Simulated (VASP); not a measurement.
# LaYMg6 (Amm2) in VASP: single point with PBEsol

Aim: the single point of LaYMg6 with PBEsol.

All numbers are computed with VASP 6.6.1; they aren't measurements. Logs are shortened: lines on timing, memory, paths and dates and some standing lists are left out, and cuts for length are marked.

**1. The crystal as given**

The structure is orthorhombic, space group Amm2 (No. 38). Conventional cell: a = 5.253 Å, b = 7.048 Å, c = 11.441 Å, α = 90.00°, β = 90.00°, γ = 90.00°. La (site symmetry mm2) has 12 Mg at 3.34 to 3.53 Å as nearest neighbours. Mg (site symmetry m) is surrounded by 7 Mg at 3.17 to 3.42 Å and 2 La at 3.34 Å and 2 Y at 3.35 to 3.38 Å. Mg (site symmetry mm2) is surrounded by 8 Mg at 3.19 to 3.42 Å and 2 La at 3.38 Å and 2 Y at 3.53 Å. Mg (site symmetry m) is surrounded by 7 Mg at 3.19 to 3.38 Å and 2 Y at 3.32 Å and 2 La at 3.36 to 3.37 Å. Mg (site symmetry mm2) is surrounded by 8 Mg at 3.20 to 3.38 Å and 2 Y at 3.33 Å and 2 La at 3.53 Å. Y (site symmetry mm2) has 12 Mg at 3.32 to 3.53 Å as nearest neighbours.

The cell comes from a database or a generator and needn't be the stable form of this composition.

**2. Single point, PBEsol**

File INCAR:

```
SYSTEM = LaYMg6
  PREC = Accurate
  ENCUT = 520
  EDIFF = 1E-6
  ISMEAR = 0
  SIGMA = 0.1
  LREAL = .False.
  LASPH = .True.
  NELM = 100
  ALGO = Normal
  ISIF = 2
  LWAVE = .False.
  LCHARG = .False.
  GGA = PS
  NBANDS = 27
```

File KPOINTS:

```
regular mesh
0
Gamma
  4 4 4
  0 0 0
```

File POSCAR:

```
LaYMg6
1.0
    5.2530927900      0.0000000000      0.0000000000
    0.0000000000      3.5237794400      5.7202998800
    0.0000000000     -3.5237794400      5.7202998800
La Mg Y
1 6 1
Direct
    0.5000000000      0.5994390000      0.5994390000
    0.0000000000      0.9347750000      0.3849840000
    0.0000000000      0.3849840000      0.9347750000
    0.0000000000      0.4138560000      0.4138560000
    0.5000000000      0.5702260000      0.1132460000
    0.5000000000      0.1132460000      0.5702260000
    0.5000000000      0.0815180000      0.0815180000
    0.0000000000      0.9019570000      0.9019570000
```

Potentials or basis: VASP PAW PBE potentials, release 64 (La, Mg, Y_sv).

Run with:

```
$ cat potpaw_PBE.64/La/POTCAR potpaw_PBE.64/Mg/POTCAR potpaw_PBE.64/Y_sv/POTCAR > POTCAR
$ mpirun -np 1 vasp_std > vasp.out
```

OUTCAR:

```text
SYSTEM = LaYMg6
   PREC = Accurate
   ENCUT = 520
   EDIFF = 1E-6
   ISMEAR = 0
   LREAL = .False.
   LASPH = .True.
   NELM = 100
   ISIF = 2
   GGA = PS

 ion  position               nearest neighbor table
   1  0.500  0.599  0.599-   2 3.34   3 3.34   2 3.34   3 3.34   5 3.36   6 3.36   6 3.37   5 3.37
                             4 3.38   4 3.38   7 3.53   7 3.53
   2  0.000  0.935  0.385-   3 3.17   7 3.20   7 3.20   4 3.31   1 3.34   1 3.34   8 3.35   6 3.35
                             6 3.35   8 3.38   4 3.42
   3  0.000  0.385  0.935-   2 3.17   7 3.20   7 3.20   4 3.31   1 3.34   1 3.34   8 3.35   5 3.35
                             5 3.35   8 3.38   4 3.42
   4  0.000  0.414  0.414-   5 3.19   6 3.19   5 3.19   6 3.19   2 3.31   3 3.31   1 3.38   1 3.38
                             2 3.42   3 3.42   8 3.53   8 3.53
   5  0.500  0.570  0.113-   4 3.19   4 3.19   6 3.22   8 3.32   8 3.32   7 3.34   3 3.35   3 3.35
                             1 3.36   1 3.37   7 3.38
   6  0.500  0.113  0.570-   4 3.19   4 3.19   5 3.22   8 3.32   8 3.32   7 3.34   2 3.35   2 3.35
                             1 3.36   1 3.37   7 3.38
   7  0.500  0.082  0.082-   2 3.20   3 3.20   2 3.20   3 3.20   8 3.33   8 3.33   5 3.34   6 3.34
                             5 3.38   6 3.38   1 3.53   1 3.53
   8  0.000  0.902  0.902-   5 3.32   6 3.32   5 3.32   6 3.32   7 3.33   7 3.33   2 3.35   3 3.35
                             3 3.38   2 3.38   4 3.53   4 3.53

  LATTYP: Found a base centered orthorhombic cell.
 ALAT       =     7.0475588800
 B/A-ratio  =     1.6233422033
 C/A-ratio  =     0.7453776378

  Lattice vectors:

 A1 = (   0.0000000000,   3.5237794400,  -5.7202998800)
 A2 = (   0.0000000000,   3.5237794400,   5.7202998800)
 A3 = (   5.2530927900,   0.0000000000,   0.0000000000)

Analysis of symmetry for initial positions (statically):
=====================================================================
 Subroutine PRICEL returns:
 Original cell was already a primitive cell.

 Routine SETGRP: Setting up the symmetry group for a
 base centered orthorhombic supercell.

 Subroutine GETGRP returns: Found  4 space group operations
 (whereof  4 operations were pure point group operations)
 out of a pool of  8 trial point group operations.

The static configuration has the point symmetry C_2v.

Analysis of symmetry for dynamics (positions and initial velocities):
=====================================================================
 Subroutine PRICEL returns:
 Original cell was already a primitive cell.

 Routine SETGRP: Setting up the symmetry group for a
 base centered orthorhombic supercell.
[... 121 lines left out ...]
   POTIM  = 0.5000    time-step for ionic-motion
   TEBEG  =    0.0;   TEEND  =   0.0 temperature during run
   PSTRESS=    0.0 pullay stress
   NELECT =      34.0000    total number of electrons
   NUPDOWN=      -1.0000    fix difference up-down
   EMIN   =  10.00;   EMAX   =-10.00  energy-range for DOS
   EFERMI =   0.00;   METHOD = LEGACY
   ISMEAR =     0;   SIGMA  =   0.10  broadening in eV -4-tet -1-fermi 0-gaus
   EFERMI_NEDOS =   21; number of points for ismear=-14 and -15
   IALGO  =     38    algorithm
   IMIX   =      4    mixing-type and parameters
     AMIX     =   0.40;   BMIX     =  1.00
     AMIX_MAG =   1.60;   BMIX_MAG =  1.00
  volume/ion in A,a.u.               =      26.47       178.64
  Fermi-wavevector in a.u.,A,eV,Ry     =   0.889768  1.681418 10.771565  0.791688
  Thomas-Fermi vector in A             =   2.011372
   LORBIT       =      0    0 simple, 1 ext, 2 COOP (PROOUT), +10 PAW based schemes
   GGA     = PS    functional components
   LHFCALC =     F    Hartree Fock is set to
   AEXX    =    0.0000 exact exchange contribution
   IVDW    =     0    specifies the selected vdW correction
   LEPSILON=     F    determine dielectric tensor
   LRPA    =     F    only Hartree local field effects (RPA)
 non-spin polarized calculation
 Gauss-broadening in eV      SIGMA  =   0.10
  energy-cutoff  :      520.00
  volume of cell :      211.77
 maximum number of plane-waves:      5724
 NGX is ok and might be reduce to    40
   NGX = 19   NGY = 25   NGZ = 25

 number of electron      34.0000000 magnetization

 Free energy of the ion-electron system (eV)
  ---------------------------------------------------
  ext. energy  EPLUGINS =         0.00000000
  ---------------------------------------------------
  free energy    TOTEN  =       -23.08693018 eV

  energy without entropy =      -23.04953092  energy(sigma->0) =      -23.06823055

 E-fermi :   3.2004     XC(G=0):  -8.8265

 val. band max:        3.1868349891   @ k =   0.0000  -0.2500   0.2500
 cond. band min:       3.2018682224   @ k =   0.5000  -0.2500   0.2500
 fundamental gap:      0.0150332333
 Fermi energy:         3.2004226784

 k-point     1 :       0.0000    0.0000    0.0000
  band No.  band energies     occupation
      1     -39.6322      2.00000
      2     -29.4804      2.00000
      3     -19.6668      2.00000
      4     -19.6303      2.00000
      5     -19.6044      2.00000
      6     -13.2255      2.00000
[... 619 lines left out ...]
     26       5.1434      0.00000
     27       5.2589      0.00000

------------------------ aborting loop because EDIFF is reached ----------------------------------------

  FORCE on cell =-STRESS in cart. coord.  units (eV):
  Direction    XX          YY          ZZ          XY          YZ          ZX
  --------------------------------------------------------------------------------------
  -------------------------------------------------------------------------------------
  Total       -2.1145844     -1.8339101     -1.4344449      0.0000000      0.0000000      0.0000000
  in kB      -15.9979019    -13.8744586    -10.8523021      0.0000000      0.0000000      0.0000000
  external PRESSURE =     -13.5748875 kB  Pullay stress =       0.0000000 kB

 VOLUME and BASIS-vectors are now :
 -----------------------------------------------------------------------------
  energy-cutoff  :      520.00
  volume of cell :      211.77
      direct lattice vectors                 reciprocal lattice vectors
     5.253092790  0.000000000  0.000000000     0.190364046  0.000000000  0.000000000
     0.000000000  3.523779440  5.720299880     0.000000000  0.141893103  0.087408005
     0.000000000 -3.523779440  5.720299880     0.000000000 -0.141893103  0.087408005

 POSITION                                       TOTAL-FORCE (eV/Angst)
 -----------------------------------------------------------------------------------
      2.62655      0.00000      6.85794         0.000000      0.000000     -0.031752
      0.00000      1.93734      7.54942         0.000000     -0.041952      0.021362
      0.00000     -1.93734      7.54942         0.000000      0.041952      0.021362
      0.00000      0.00000      4.73476         0.000000      0.000000      0.030692
      2.62655      1.61030      3.90966         0.000000      0.041615     -0.013112
      2.62655     -1.61030      3.90966         0.000000     -0.041615     -0.013112
      2.62655      0.00000      0.93261         0.000000      0.000000     -0.029850
      0.00000      0.00000     10.31893         0.000000      0.000000      0.014410
 -----------------------------------------------------------------------------------
    total drift:                                0.000000      0.000000      0.000408

  FREE ENERGIE OF THE ION-ELECTRON SYSTEM (eV)
  ---------------------------------------------------
  free  energy   TOTEN  =       -23.0869301840 eV

  energy  without entropy=      -23.0495309243  energy(sigma->0) =      -23.06823055
```

OSZICAR:

```text
N       E                     dE             d eps       ncg     rms          rms(c)
DAV:   1     0.255594804754E+03    0.25559E+03   -0.12088E+04  1134   0.119E+03
DAV:   2     0.224347915169E+02   -0.23316E+03   -0.22260E+03  1401   0.260E+02
DAV:   3    -0.197893363939E+02   -0.42224E+02   -0.39772E+02  1528   0.103E+02
DAV:   4    -0.244030615764E+02   -0.46137E+01   -0.45245E+01  2164   0.315E+01
DAV:   5    -0.245952624951E+02   -0.19220E+00   -0.19130E+00  1660   0.585E+00    0.184E+01
DAV:   6    -0.233659067375E+02    0.12294E+01   -0.14235E+01  2020   0.146E+01    0.176E+01
DAV:   7    -0.231423269386E+02    0.22358E+00   -0.25112E+00  2132   0.718E+00    0.131E+01
DAV:   8    -0.231759423097E+02   -0.33615E-01   -0.13675E+00  1876   0.529E+00    0.355E+00
DAV:   9    -0.230836492121E+02    0.92293E-01   -0.50655E-01  1956   0.442E+00    0.315E-01
DAV:  10    -0.230871671614E+02   -0.35179E-02   -0.43594E-02  1932   0.886E-01    0.266E-01
DAV:  11    -0.230867855408E+02    0.38162E-03   -0.38236E-03  1865   0.242E-01    0.820E-02
DAV:  12    -0.230868067024E+02   -0.21162E-04   -0.71239E-04  2020   0.129E-01    0.594E-02
DAV:  13    -0.230869031363E+02   -0.96434E-04   -0.52239E-04  1737   0.120E-01    0.283E-02
DAV:  14    -0.230869092026E+02   -0.60662E-05   -0.14792E-04  2260   0.623E-02    0.222E-02
DAV:  15    -0.230869317779E+02   -0.22575E-04   -0.16177E-04  1740   0.580E-02    0.159E-02
DAV:  16    -0.230869298668E+02    0.19111E-05   -0.27137E-05  2132   0.288E-02    0.763E-03
DAV:  17    -0.230869301840E+02   -0.31715E-06   -0.31416E-06  1636   0.786E-03
   1 F= -.23086930E+02 E0= -.23068231E+02  d E =-.373993E-01
```

stdout:

```text
POSCAR found type information on POSCAR LaMgY
 POSCAR found :  3 types and       8 ions
 scaLAPACK will be used
 -----------------------------------------------------------------------------
|                                                                             |
|                                                                             |
|     You enforced a specific xc type in the INCAR file but a different       |
|     I HOPE YOU KNOW WHAT YOU ARE DOING!                                     |
|                                                                             |
 -----------------------------------------------------------------------------

 LDA part: xc-table for (Slater+PW92), standard interpolation
 POSCAR, INCAR and KPOINTS ok, starting setup
 FFT: planning ... GRIDC
 FFT: planning ... GRID_SOFT
 FFT: planning ... GRID
 WAVECAR not read
 entering main loop
```

Run time: 3.1 min. Hardware: 1 thread of AMD EPYC 9R45 (Zen 5), shared host; peak memory 0.37 GiB.

Results:

```yaml
Free_energy: -23.0869 eV
Pressure: -1.4 GPa
Largest_force: 0.047 eV/Å
Band_gap_on_the_k_mesh: none (metal or under the smearing width)
```

Forces on the atoms (eV/Å):
```
La   0.000  0.000 -0.032
Mg   0.000 -0.042  0.021
Mg   0.000  0.042  0.021
Mg   0.000  0.000  0.031
Mg   0.000  0.042 -0.013
Mg   0.000 -0.042 -0.013
Mg   0.000  0.000 -0.030
Y    0.000  0.000  0.014
```

Levels at points of the mesh, in eV from the Fermi level:
| k point | band 15 | band 16 | band 17 | band 18 | band 19 | band 20 |
| --- | --- | --- | --- | --- | --- | --- |
| (0.00, 0.00, 0.00) | -0.68 | -0.47 | 0.36 | 0.37 | 0.42 | 0.69 |
| (0.50, 0.00, 0.00) | -0.57 | -0.51 | -0.46 | -0.19 | 0.13 | 0.19 |
| (0.00, 0.50, 0.00) | -0.55 | -0.13 | -0.12 | 0.23 | 0.47 | 0.70 |
| (0.50, 0.50, 0.00) | -1.13 | -1.10 | -0.05 | 0.08 | 1.15 | 1.19 |
| (0.00, 0.50, 0.50) | -0.53 | -0.26 | -0.26 | 0.19 | 0.49 | 0.79 |
| (0.50, 0.50, 0.50) | -1.16 | -1.15 | 0.17 | 0.31 | 1.34 | 1.36 |

Caveat: the PAW data sets were made with another functional, which shifts forces and pressure a little.
